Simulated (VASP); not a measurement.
# Ga3Cu (Pm-3m) in VASP: notebook, part 2 of 2

VASP 6.6.1.

## 3. Single point, PBEsol

This run uses another cell than the first one, of 15.76 Å³/atom, 1.020 times its volume.

INCAR

```
PREC = Accurate ; ENCUT = 600
EDIFF = 1E-6 ; ISMEAR = -1
SIGMA = 0.05 ; LREAL = F
LASPH = T ; NELM = 120
ALGO = Normal ; ISIF = 2
LWAVE = F ; LCHARG = T
GGA = PS ; LELF = T
LVHAR = T ; NBANDS = 33
GGA_COMPAT = F
```

KPOINTS

```
Automatic mesh
0
Gamma
  4 4 4
```

POSCAR

```
Ga3Cu
1.0
    3.9797982837      0.0000000000      0.0000000000
    0.0000000000      3.9797982837      0.0000000000
    0.0000000000      0.0000000000      3.9797982837
Ga Cu
3 1
Direct
    0.0000000000      0.5000000000      0.5000000000
    0.5000000000      0.0000000000      0.5000000000
    0.5000000000      0.5000000000      0.0000000000
    0.0000000000      0.0000000000      0.0000000000
```

Potentials or basis: VASP PAW PBE potentials, release 64 (Ga_d, Cu).

On the command line:

```bash
> cat potpaw_PBE.64/Ga_d/POTCAR potpaw_PBE.64/Cu/POTCAR > POTCAR
> mpirun -np 1 vasp_std > vasp.out
```

It took 13 s on 1 thread of Intel Xeon 6975P-C (Granite Rapids), shared host; peak memory 0.17 GiB.

Results (log left out):

```
Free energy            : -14.1317 eV
Pressure               : 0.1 GPa
Band gap on the k mesh : zero (band 25 reaches 8.97 eV, above the bottom of band 26 at 4.64 eV)
```

Levels at points of the mesh, in eV from the Fermi level:
| k point | band 21 | band 22 | band 23 | band 24 | band 25 | band 26 | band 27 | band 28 | band 29 | band 30 |
| --- | --- | --- | --- | --- | --- | --- | --- | --- | --- | --- |
| (0.00, 0.00, 0.00) | -3.38 | -2.73 | -2.73 | -2.73 | -0.90 | -0.90 | 0.54 | 5.55 | 5.55 | 5.55 |
| (0.50, 0.00, 0.00) | -3.38 | -3.29 | -0.89 | 0.17 | 0.17 | 0.63 | 0.63 | 1.68 | 1.89 | 2.55 |
| (0.50, 0.50, 0.00) | -3.68 | -3.29 | -3.14 | -2.98 | 1.93 | 2.42 | 2.99 | 2.99 | 3.10 | 3.10 |
| (0.50, 0.50, 0.50) | -4.13 | -4.13 | -3.26 | -3.26 | -2.40 | -2.40 | -2.40 | -1.53 | 11.23 | 11.23 |

Caveat: the k points lie up to 0.39 Å⁻¹ apart; the PAW data sets were made with another functional, which shifts forces and pressure a little.

## 4. Single point, PBEsol

This run uses another cell than the first one, of 15.76 Å³/atom, 1.020 times its volume.

INCAR

```
SYSTEM = Ga3Cu
PREC = Accurate
ENCUT = 600
EDIFF = 1E-6
ISMEAR = -1
SIGMA = 0.05
LREAL = .FALSE.
LASPH = .TRUE.
NELM = 120
ALGO = Normal
ISIF = 2
LWAVE = .FALSE.
LCHARG = .FALSE.
GGA = PS
NBANDS = 33
GGA_COMPAT = .FALSE.
```

KPOINTS

```
Automatic mesh
0
G
  5 5 5
  0 0 0
```

POSCAR is that of step 3.

Potentials or basis: VASP PAW PBE potentials, release 64 (Ga_d, Cu).

On the command line:

```bash
> cat potpaw_PBE.64/Ga_d/POTCAR potpaw_PBE.64/Cu/POTCAR > POTCAR
> mpirun -np 1 vasp_std > vasp.out
```

OUTCAR:

```text
SYSTEM = Ga3Cu
   PREC = Accurate
   ENCUT = 600
   EDIFF = 1E-6
   ISMEAR = -1
   LREAL = .FALSE.
   LASPH = .TRUE.
   NELM = 120
   ISIF = 2
   GGA = PS

 ion  position               nearest neighbor table
   1  0.000  0.500  0.500-   2 2.81   3 2.81   4 2.81   3 2.81   4 2.81   2 2.81   4 2.81   4 2.81
                             2 2.81   3 2.81   3 2.81   2 2.81
   2  0.500  0.000  0.500-   1 2.81   3 2.81   4 2.81   3 2.81   4 2.81   1 2.81   3 2.81   3 2.81
                             1 2.81   4 2.81   4 2.81   1 2.81
   3  0.500  0.500  0.000-   1 2.81   2 2.81   4 2.81   1 2.81   2 2.81   2 2.81   4 2.81   2 2.81
                             1 2.81   4 2.81   1 2.81   4 2.81
   4  0.000  0.000  0.000-   1 2.81   2 2.81   3 2.81   1 2.81   2 2.81   1 2.81   3 2.81   1 2.81
                             2 2.81   3 2.81   2 2.81   3 2.81

  LATTYP: Found a simple cubic cell.
 ALAT       =     3.9797982837

  Lattice vectors:

 A1 = (   3.9797982837,   0.0000000000,   0.0000000000)
 A2 = (   0.0000000000,   3.9797982837,   0.0000000000)
 A3 = (   0.0000000000,   0.0000000000,   3.9797982837)

Analysis of symmetry for initial positions (statically):
[... 162 lines left out ...]
 E-fermi :   6.7749     XC(G=0): -11.9022

 val. band max:        6.6119885805   @ k =   0.2000   0.2000   0.0000
 cond. band min:       6.8673406013   @ k =   0.4000   0.2000   0.0000
 fundamental gap:      0.2553520207
 Fermi energy:         6.7749376851

 k-point     1 :       0.0000    0.0000    0.0000
  band No.  band energies     occupation
      1      -8.5496      2.00000
      2      -8.5053      2.00000
      3      -8.5053      2.00000
      4      -8.5053      2.00000
      5      -8.3544      2.00000
      6      -8.3544      2.00000
[... 349 lines left out ...]
     32      17.9647      0.00000
     33      18.0062      0.00000

------------------------ aborting loop because EDIFF is reached ----------------------------------------

  FORCE on cell =-STRESS in cart. coord.  units (eV):
  Direction    XX          YY          ZZ          XY          YZ          ZX
  --------------------------------------------------------------------------------------
  -------------------------------------------------------------------------------------
  Total       -0.2185488     -0.2185488     -0.2185488      0.0000000     -0.0000000      0.0000000
  in kB       -5.5548957     -5.5548957     -5.5548957      0.0000000     -0.0000000      0.0000000
  external PRESSURE =      -5.5548957 kB  Pullay stress =       0.0000000 kB

 VOLUME and BASIS-vectors are now :
 -----------------------------------------------------------------------------
  energy-cutoff  :      600.00
  volume of cell :       63.04
      direct lattice vectors                 reciprocal lattice vectors
     3.979798284  0.000000000  0.000000000     0.251269016  0.000000000  0.000000000
     0.000000000  3.979798284  0.000000000     0.000000000  0.251269016  0.000000000
     0.000000000  0.000000000  3.979798284     0.000000000  0.000000000  0.251269016

 POSITION                                       TOTAL-FORCE (eV/Angst)
 -----------------------------------------------------------------------------------
      0.00000      1.98990      1.98990         0.000000      0.000000      0.000000
      1.98990      0.00000      1.98990         0.000000      0.000000      0.000000
      1.98990      1.98990      0.00000         0.000000      0.000000      0.000000
      0.00000      0.00000      0.00000         0.000000      0.000000      0.000000
 -----------------------------------------------------------------------------------
    total drift:                                0.000000     -0.000000     -0.000000

  FREE ENERGIE OF THE ION-ELECTRON SYSTEM (eV)
  ---------------------------------------------------
  free  energy   TOTEN  =       -14.0846354335 eV

  energy  without entropy=      -14.0744265189  energy(sigma->0) =      -14.07953098
```

Run time: 12 s. Hardware: 1 thread of Intel Xeon 6975P-C (Granite Rapids), shared host; peak memory 0.17 GiB.

What came out:

```
Free energy            : -14.0846 eV
Pressure               : -0.6 GPa
Band gap on the k mesh : zero (band 25 reaches 8.18 eV, above the bottom of band 26 at 4.95 eV)
```

Caveat: the PAW data sets were made with another functional, which shifts forces and pressure a little.

## 5. Single point, PBEsol

This run uses another cell than the first one, of 16.07 Å³/atom, 1.041 times its volume.

INCAR

```
PREC = Accurate
ENCUT = 600
EDIFF = 1E-6
ISMEAR = -1
SIGMA = 0.05
LREAL = F
LASPH = T
NELM = 120
ALGO = Normal
ISIF = 2
LWAVE = F
LCHARG = F
GGA = PS
NBANDS = 33
GGA_COMPAT = F
```

KPOINTS

```
Automatic mesh
0
Gamma
  5 5 5
```

POSCAR

```
Ga3Cu
1.0
    4.0061553318      0.0000000000      0.0000000000
    0.0000000000      4.0061553318      0.0000000000
    0.0000000000      0.0000000000      4.0061553318
Ga Cu
3 1
Direct
    0.0000000000      0.5000000000      0.5000000000
    0.5000000000      0.0000000000      0.5000000000
    0.5000000000      0.5000000000      0.0000000000
    0.0000000000      0.0000000000      0.0000000000
```

On the command line:

```bash
> cat potpaw_PBE.64/Ga_d/POTCAR potpaw_PBE.64/Cu/POTCAR > POTCAR
> mpirun -np 1 vasp_std > vasp.out
```

Run time: 13 s. Hardware: 1 thread of Intel Xeon 6975P-C (Granite Rapids), shared host; peak memory 0.17 GiB.

The run converged. Its results:

```
Free energy            : -14.0741 eV
Pressure               : -2.1 GPa
Band gap on the k mesh : zero (band 25 reaches 7.93 eV, above the bottom of band 26 at 4.75 eV)
```

Levels at points of the mesh, in eV from the Fermi level:
```tsv
k point	band 22	band 23	band 24	band 25	band 26	band 27	band 28	band 29
(0.00, 0.00, 0.00)	-2.40	-2.40	-2.40	-0.72	-0.72	0.79	5.72	5.72
```

Caveat: the PAW data sets were made with another functional, which shifts forces and pressure a little.

## 6. Summary

```csv
cell,k mesh,gap on the mesh (eV),pressure (GPa)
"a = 3.953 Å, 4 atoms",5 × 5 × 5,none,0.9
"a = 3.980 Å, 4 atoms",4 × 4 × 4,none,0.1
"a = 3.980 Å, 4 atoms",5 × 5 × 5,none,-0.6
"a = 4.006 Å, 4 atoms",5 × 5 × 5,none,-2.1
```

Alike in all rows: task single point; level PBEsol; potentials or basis VASP PAW PBE potentials, release 64 (Ga_d, Cu); no spin polarisation; cutoff (eV) 600; smearing fermi-dirac 0.05 eV.

Caveats: some runs use coarse meshes; the PAW data sets were made with another functional, which shifts forces and pressure a little.

Total energies depend on the potentials used, so only differences within one code and one set of settings carry meaning.
